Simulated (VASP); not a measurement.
# NiS: what each functional gives, and what it costs, part 2 of 10

Aim: the band gap of NiS at many levels of theory on one cell, with the cost of each. The start is a cell from a database of measured crystal structures.

VASP 6.6.1, plane waves and PAW; the level of theory is named at each step.

So far. Step 2 (Magnetic order: ferromagnetic): The run ends ferromagnetic with a largest moment of 1.17 μB, and the mesh shows no gap.

**3. Magnetic order: antiferromagnetic within the cell**

This step: PBEsol, DFT+U (Ni d 4 eV), spin-polarised from an antiferromagnetic start; plane waves and PAW (Ni, S) (VASP 6.6.1).

Next, a pattern with opposite moments.

INCAR

```
SYSTEM = NiS
PREC = Accurate
ENCUT = 400
EDIFF = 1E-06
NELM = 100
ISMEAR = -1
SIGMA = 0.05
LREAL = .FALSE.
ALGO = Normal
GGA = PS
NBANDS = 24
ISPIN = 2
MAGMOM = 1 -1 0 0
LDAU = .TRUE.
LDAUTYPE = 2
LDAUL = 2 -1
LDAUU = 4 0
LDAUJ = 0 0
LDAUPRINT = 1
LASPH = .TRUE.
LMAXMIX = 4
LORBIT = 11
LWAVE = .FALSE.
LCHARG = .FALSE.
KPAR = 8
ISIF = 2
```

POSCAR

```
NiS
1.0
    3.4300000000      0.0000000000      0.0000000000
   -1.7150000000      2.9704671350      0.0000000000
    0.0000000000      0.0000000000      5.3400000000
Ni S
2 2
Direct
    0.0000000000      0.0000000000      0.0000000000
    0.0000000000      0.0000000000      0.5000000000
    0.3333333333      0.6666666667      0.2500000000
    0.6666666667      0.3333333333      0.7500000000
```

KPOINTS

```
Automatic mesh
0
Gamma
8 8 4
0 0 0
```

Potentials, in the order of the species: Ni and S (PBE family, release 64).

Command:

```console
$ mpirun -np 8 vasp_std
```

What it wrote:

```text
[banner, memory and clock lines left out]
running    8 mpi-ranks, on    1 nodes
 distrk:  each k-point on    1 cores,    8 groups
 distr:  one band on    1 cores,    1 groups

 POSCAR found type information on POSCAR NiS
 POSCAR found :  2 types and       4 ions
 [... a notice as in an earlier step ...]

 [... a notice as in an earlier step ...]

 LDA part: xc-table for (Slater+PW92), standard interpolation
 POSCAR, INCAR and KPOINTS ok, starting setup
 FFT: planning ... GRIDC
 FFT: planning ... GRID_SOFT
 FFT: planning ... GRID
 WAVECAR not read
 entering main loop
       N       E                     dE             d eps       ncg     rms          rms(c)
DAV:   1     0.189449733678E+03    0.18945E+03   -0.12133E+04  2904   0.127E+03
DAV:   2    -0.291480901741E+01   -0.19236E+03   -0.17963E+03  3064   0.283E+02
DAV:   3    -0.181779006104E+02   -0.15263E+02   -0.14739E+02  3632   0.928E+01
DAV:   4    -0.185604221765E+02   -0.38252E+00   -0.38205E+00  3320   0.149E+01
DAV:   5    -0.185728347795E+02   -0.12413E-01   -0.12411E-01  3872   0.270E+00    0.187E+01
DAV:   6    -0.191699683232E+02   -0.59713E+00   -0.14412E+01  3288   0.840E+01    0.164E+01
DAV:   7    -0.180812068726E+02    0.10888E+01   -0.51105E+00  3320   0.590E+01    0.781E+00
DAV:   8    -0.184694423608E+02   -0.38824E+00   -0.44030E-01  4584   0.154E+01    0.524E+00
DAV:   9    -0.184255325312E+02    0.43910E-01   -0.20155E-01  4400   0.106E+01    0.233E+00
DAV:  10    -0.184238820004E+02    0.16505E-02   -0.17291E-01  4448   0.552E+00    0.112E+00
DAV:  11    -0.184291908565E+02   -0.53089E-02   -0.25400E-02  3936   0.224E+00    0.603E-01
DAV:  12    -0.184312564978E+02   -0.20656E-02   -0.47297E-03  3688   0.197E+00    0.232E-01
DAV:  13    -0.184314168557E+02   -0.16036E-03   -0.14578E-03  3576   0.489E-01    0.665E-02
DAV:  14    -0.184314314809E+02   -0.14625E-04   -0.16624E-04  3768   0.105E-01    0.292E-02
DAV:  15    -0.184314343759E+02   -0.28950E-05   -0.95754E-06  3256   0.301E-02    0.930E-03
DAV:  16    -0.184314350294E+02   -0.65350E-06   -0.57439E-07  1944   0.223E-02
   1 F= -.18431435E+02 E0= -.18431398E+02  d E =-.734114E-04  mag=     0.0000
```

Wall time 19 s (8 MPI ranks of AMD EPYC 7R43, shared host); peak memory 1.4 GiB; 2.4 min of CPU time.

Parts of OUTCAR (step 3):

```text
 Found     30 irreducible k-points:

   k-points           NKPTS =     30   k-points in BZ     NKDIM =     30   number of bands    NBANDS=     24

   NELECT =      32.0000    total number of electrons

atom =   1  type =  1  l = 2

 onsite density matrix

spin component  1

  0.9623 -0.0000 -0.0000 -0.0149 -0.0000
 -0.0000  0.9699 -0.0000  0.0000 -0.0149
 -0.0000 -0.0000  0.9577 -0.0000  0.0000
 -0.0149  0.0000 -0.0000  0.9699  0.0000
 -0.0000 -0.0149  0.0000  0.0000  0.9623

spin component  2

  0.7625  0.0000 -0.0000  0.2672 -0.0000
  0.0000  0.5652  0.0000 -0.0000  0.2672
 -0.0000  0.0000  0.9473  0.0000  0.0000
  0.2672 -0.0000  0.0000  0.5652 -0.0000
 -0.0000  0.2672  0.0000 -0.0000  0.7625

 occupancies and eigenvectors

  o =  0.3790  v =  0.0000  0.0000  0.0000  0.0000  0.0000  0.5717  0.0000  0.0000 -0.8204 -0.0000      0.0000  0.0000  0.0000  0.0000  0.0000  0.0000  0.0000  0.0000  0.0000  0.0000
  o =  0.3790  v =  0.0000  0.0000  0.0000  0.0000  0.0000 -0.0000  0.8204  0.0000  0.0000 -0.5717      0.0000  0.0000  0.0000  0.0000  0.0000  0.0000  0.0000  0.0000  0.0000  0.0000
  o =  0.9473  v =  0.0000  0.0000  0.0000  0.0000  0.0000 -0.0000  0.0000 -1.0000 -0.0000  0.0000      0.0000  0.0000  0.0000  0.0000  0.0000  0.0000  0.0000  0.0000  0.0000  0.0000
  o =  0.9487  v =  0.0000  0.0000  0.0000  0.0000  0.0000  0.8204 -0.0000 -0.0000  0.5717 -0.0000      0.0000  0.0000  0.0000  0.0000  0.0000  0.0000  0.0000  0.0000  0.0000  0.0000
  o =  0.9487  v =  0.0000  0.0000  0.0000  0.0000  0.0000  0.0000  0.5717  0.0000  0.0000  0.8204      0.0000  0.0000  0.0000  0.0000  0.0000  0.0000  0.0000  0.0000  0.0000  0.0000
  o =  0.9508  v =  0.7889  0.0000 -0.0000  0.6145  0.0000  0.0000  0.0000  0.0000  0.0000  0.0000      0.0000  0.0000  0.0000  0.0000  0.0000  0.0000  0.0000  0.0000  0.0000  0.0000
  o =  0.9508  v =  0.0000 -0.6145  0.0000  0.0000 -0.7889  0.0000  0.0000  0.0000  0.0000  0.0000      0.0000  0.0000  0.0000  0.0000  0.0000  0.0000  0.0000  0.0000  0.0000  0.0000
  o =  0.9577  v =  0.0000 -0.0000 -1.0000  0.0000 -0.0000  0.0000  0.0000  0.0000  0.0000  0.0000      0.0000  0.0000  0.0000  0.0000  0.0000  0.0000  0.0000  0.0000  0.0000  0.0000
  o =  0.9814  v = -0.6145  0.0000 -0.0000  0.7889 -0.0000  0.0000  0.0000  0.0000  0.0000  0.0000      0.0000  0.0000  0.0000  0.0000  0.0000  0.0000  0.0000  0.0000  0.0000  0.0000
  o =  0.9814  v = -0.0000 -0.7889  0.0000  0.0000  0.6145  0.0000  0.0000  0.0000  0.0000  0.0000      0.0000  0.0000  0.0000  0.0000  0.0000  0.0000  0.0000  0.0000  0.0000  0.0000

atom =   2  type =  1  l = 2

 onsite density matrix

spin component  1

  0.7625 -0.0000 -0.0000 -0.2672 -0.0000
 -0.0000  0.5652 -0.0000 -0.0000 -0.2672
 -0.0000 -0.0000  0.9473 -0.0000  0.0000
 -0.2672 -0.0000 -0.0000  0.5652  0.0000
 -0.0000 -0.2672  0.0000  0.0000  0.7625

spin component  2

  0.9623  0.0000 -0.0000  0.0149 -0.0000
  0.0000  0.9699  0.0000  0.0000  0.0149
 -0.0000  0.0000  0.9577  0.0000  0.0000
  0.0149  0.0000  0.0000  0.9699 -0.0000
 -0.0000  0.0149  0.0000 -0.0000  0.9623

 occupancies and eigenvectors

  o =  0.3790  v = -0.5717  0.0000 -0.0000 -0.8204  0.0000  0.0000  0.0000  0.0000  0.0000  0.0000      0.0000  0.0000  0.0000  0.0000  0.0000  0.0000  0.0000  0.0000  0.0000  0.0000
  o =  0.3790  v =  0.0000  0.8204 -0.0000  0.0000  0.5717  0.0000  0.0000  0.0000  0.0000  0.0000      0.0000  0.0000  0.0000  0.0000  0.0000  0.0000  0.0000  0.0000  0.0000  0.0000
  o =  0.9473  v =  0.0000  0.0000  1.0000 -0.0000 -0.0000  0.0000  0.0000  0.0000  0.0000  0.0000      0.0000  0.0000  0.0000  0.0000  0.0000  0.0000  0.0000  0.0000  0.0000  0.0000
  o =  0.9487  v =  0.8204  0.0000 -0.0000 -0.5717 -0.0000  0.0000  0.0000  0.0000  0.0000  0.0000      0.0000  0.0000  0.0000  0.0000  0.0000  0.0000  0.0000  0.0000  0.0000  0.0000
  o =  0.9487  v = -0.0000  0.5717 -0.0000  0.0000 -0.8204  0.0000  0.0000  0.0000  0.0000  0.0000      0.0000  0.0000  0.0000  0.0000  0.0000  0.0000  0.0000  0.0000  0.0000  0.0000
  o =  0.9508  v =  0.0000  0.0000  0.0000  0.0000  0.0000 -0.7889  0.0000 -0.0000  0.6145 -0.0000      0.0000  0.0000  0.0000  0.0000  0.0000  0.0000  0.0000  0.0000  0.0000  0.0000
  o =  0.9508  v =  0.0000  0.0000  0.0000  0.0000  0.0000  0.0000 -0.6145 -0.0000  0.0000  0.7889      0.0000  0.0000  0.0000  0.0000  0.0000  0.0000  0.0000  0.0000  0.0000  0.0000
  o =  0.9577  v =  0.0000  0.0000  0.0000  0.0000  0.0000  0.0000 -0.0000  1.0000  0.0000  0.0000      0.0000  0.0000  0.0000  0.0000  0.0000  0.0000  0.0000  0.0000  0.0000  0.0000
  o =  0.9814  v =  0.0000  0.0000  0.0000  0.0000  0.0000 -0.6145 -0.0000  0.0000 -0.7889  0.0000      0.0000  0.0000  0.0000  0.0000  0.0000  0.0000  0.0000  0.0000  0.0000  0.0000
  o =  0.9814  v =  0.0000  0.0000  0.0000  0.0000  0.0000  0.0000  0.7889  0.0000 -0.0000  0.6145      0.0000  0.0000  0.0000  0.0000  0.0000  0.0000  0.0000  0.0000  0.0000  0.0000

 E-fermi :   8.3491

 spin component 1
 k-point     1 :       0.0000    0.0000    0.0000
  band No.  band energies     occupation
    ...
     12       6.1658      1.00000
     13       6.1658      1.00000
     14       7.0844      1.00000
     15       7.0844      1.00000
     16       7.7442      0.99999
     17       9.8897      0.00000
     18       9.8897      0.00000
     19      12.1018      0.00000
     20      12.7103      0.00000
     21      15.2343      0.00000
    ...

 k-point     2 :       0.1250    0.0000    0.0000
  band No.  band energies     occupation
    ...
     12       6.0855      1.00000
     13       6.0887      1.00000
     14       6.3172      1.00000
     15       6.9193      1.00000
     16       7.9031      0.99987
     17       9.4191      0.00000
     18       9.8621      0.00000
     19      13.0601      0.00000
     20      13.6264      0.00000
     21      14.9760      0.00000
    ...

 k-point     3 :       0.2500    0.0000    0.0000
  band No.  band energies     occupation
    ...
     12       5.4826      1.00000
     13       5.8616      1.00000
     14       6.0414      1.00000
     15       6.5327      1.00000
     16       7.5107      1.00000
     17       9.4018      0.00000
     18       9.9183      0.00000
     19      13.1576      0.00000
     20      14.2858      0.00000
     21      14.3388      0.00000
    ...

 k-point     4 :       0.3750    0.0000    0.0000
  band No.  band energies     occupation
    ...
     12       5.0690      1.00000
     13       5.4257      1.00000
     14       5.7669      1.00000
     15       6.3145      1.00000
     16       6.9845      1.00000
     17       9.3069      0.00000
     18      10.0379      0.00000
     19      12.7791      0.00000
     20      13.3491      0.00000
     21      13.4742      0.00000
    ...

  Total       -0.6145991     -0.6145991     -0.8595721      0.0000000      0.0000000     -0.0000000
  in kB      -18.0984905    -18.0984905    -25.3123686      0.0000000      0.0000000     -0.0000000
  external PRESSURE =     -20.5031165 kB  Pullay stress =       0.0000000 kB

 POSITION                                       TOTAL-FORCE (eV/Angst)
 -----------------------------------------------------------------------------------
      0.00000      0.00000      0.00000        -0.000000      0.000000      0.000000
      0.00000      0.00000      2.67000        -0.000000      0.000000      0.000000
     -0.00000      1.98031      1.33500         0.000000     -0.000000      0.000000
      1.71500      0.99016      4.00500        -0.000000      0.000000     -0.000000
 -----------------------------------------------------------------------------------
    total drift:                               -0.000000      0.000000      0.000000

  FREE ENERGIE OF THE ION-ELECTRON SYSTEM (eV)
  ---------------------------------------------------
  free  energy   TOTEN  =       -18.4314350294 eV

  energy  without entropy=      -18.4313616180  energy(sigma->0) =      -18.43139832

 total charge
# of ion       s       p       d       tot
------------------------------------------
    1        0.381   0.460   8.396   9.237
    2        0.381   0.460   8.396   9.237
    3        1.328   2.362   0.000   3.690
    4        1.328   2.362   0.000   3.690
--------------------------------------------------
tot          3.417   5.645  16.792  25.854

 magnetization (x)
# of ion       s       p       d       tot
------------------------------------------
    1       -0.008  -0.018   1.220   1.195
    2        0.008   0.018  -1.220  -1.195
    3        0.000   0.000   0.000   0.000
    4        0.000   0.000   0.000   0.000
--------------------------------------------------
tot          0.000  -0.000   0.000  -0.000

[... 8 parts as in an earlier step ...]

[... 4 further parts left out ...]
```

The gap is read on the k-mesh alone, so it is an upper bound where the band edges lie off the mesh. At this level the cell is under a tension of 2.1 GPa, so at these settings it is away from equilibrium.

A gap read on the k-mesh alone can miss the band edges.

Numbers from this step:

```yaml
scf_cycles: 16
bands: 24
free_energy_toten: -18.43 eV
fermi_energy: 8.349 eV
pressure: -2.050 GPa
metallic: no
valence_top_at_k: 0, 0, 0.5
conduction_bottom_at_k: 0.25, 0.25, 0
least_direct_gap_at_k: 0.25, 0, 0.25
gap_on_the_k_mesh: 0.6632 eV
least_direct_gap_on_the_k_mesh: 0.9964 eV
```

Spin moment in the PAW sphere by atom:

| atom | spin moment in the PAW sphere (μB) |
| --- | --- |
| Ni1 | 1.20 |
| Ni2 | -1.20 |
| S3 | 0.00 |
| S4 | 0.00 |

The energy lies -148.8 meV an atom from the first pattern. The run ends antiferromagnetic with a largest moment of 1.20 μB, and the mesh shows a gap of 0.66 eV.

(Continued in part 3 of 10.)

[Lines on the potential files, build, host, timing and source positions are cut from VASP's logs without a mark.]

[Logs are printed without paths, hosts, clocks, repeated set-up lines and the standing remarks that a program may print on its own settings, such as how far it seeks lower states.]

[Hosts, paths, dates, database ids (printed as entryN), source tags and the programs' standing remarks are cut or masked in the printed files.]

[A measured line is paired with the nearest computed mode of its activity, which favours agreement.]

[In band tables of VASP the shares of atoms and orbitals are scaled to a sum of 1 inside the atoms' spheres.]
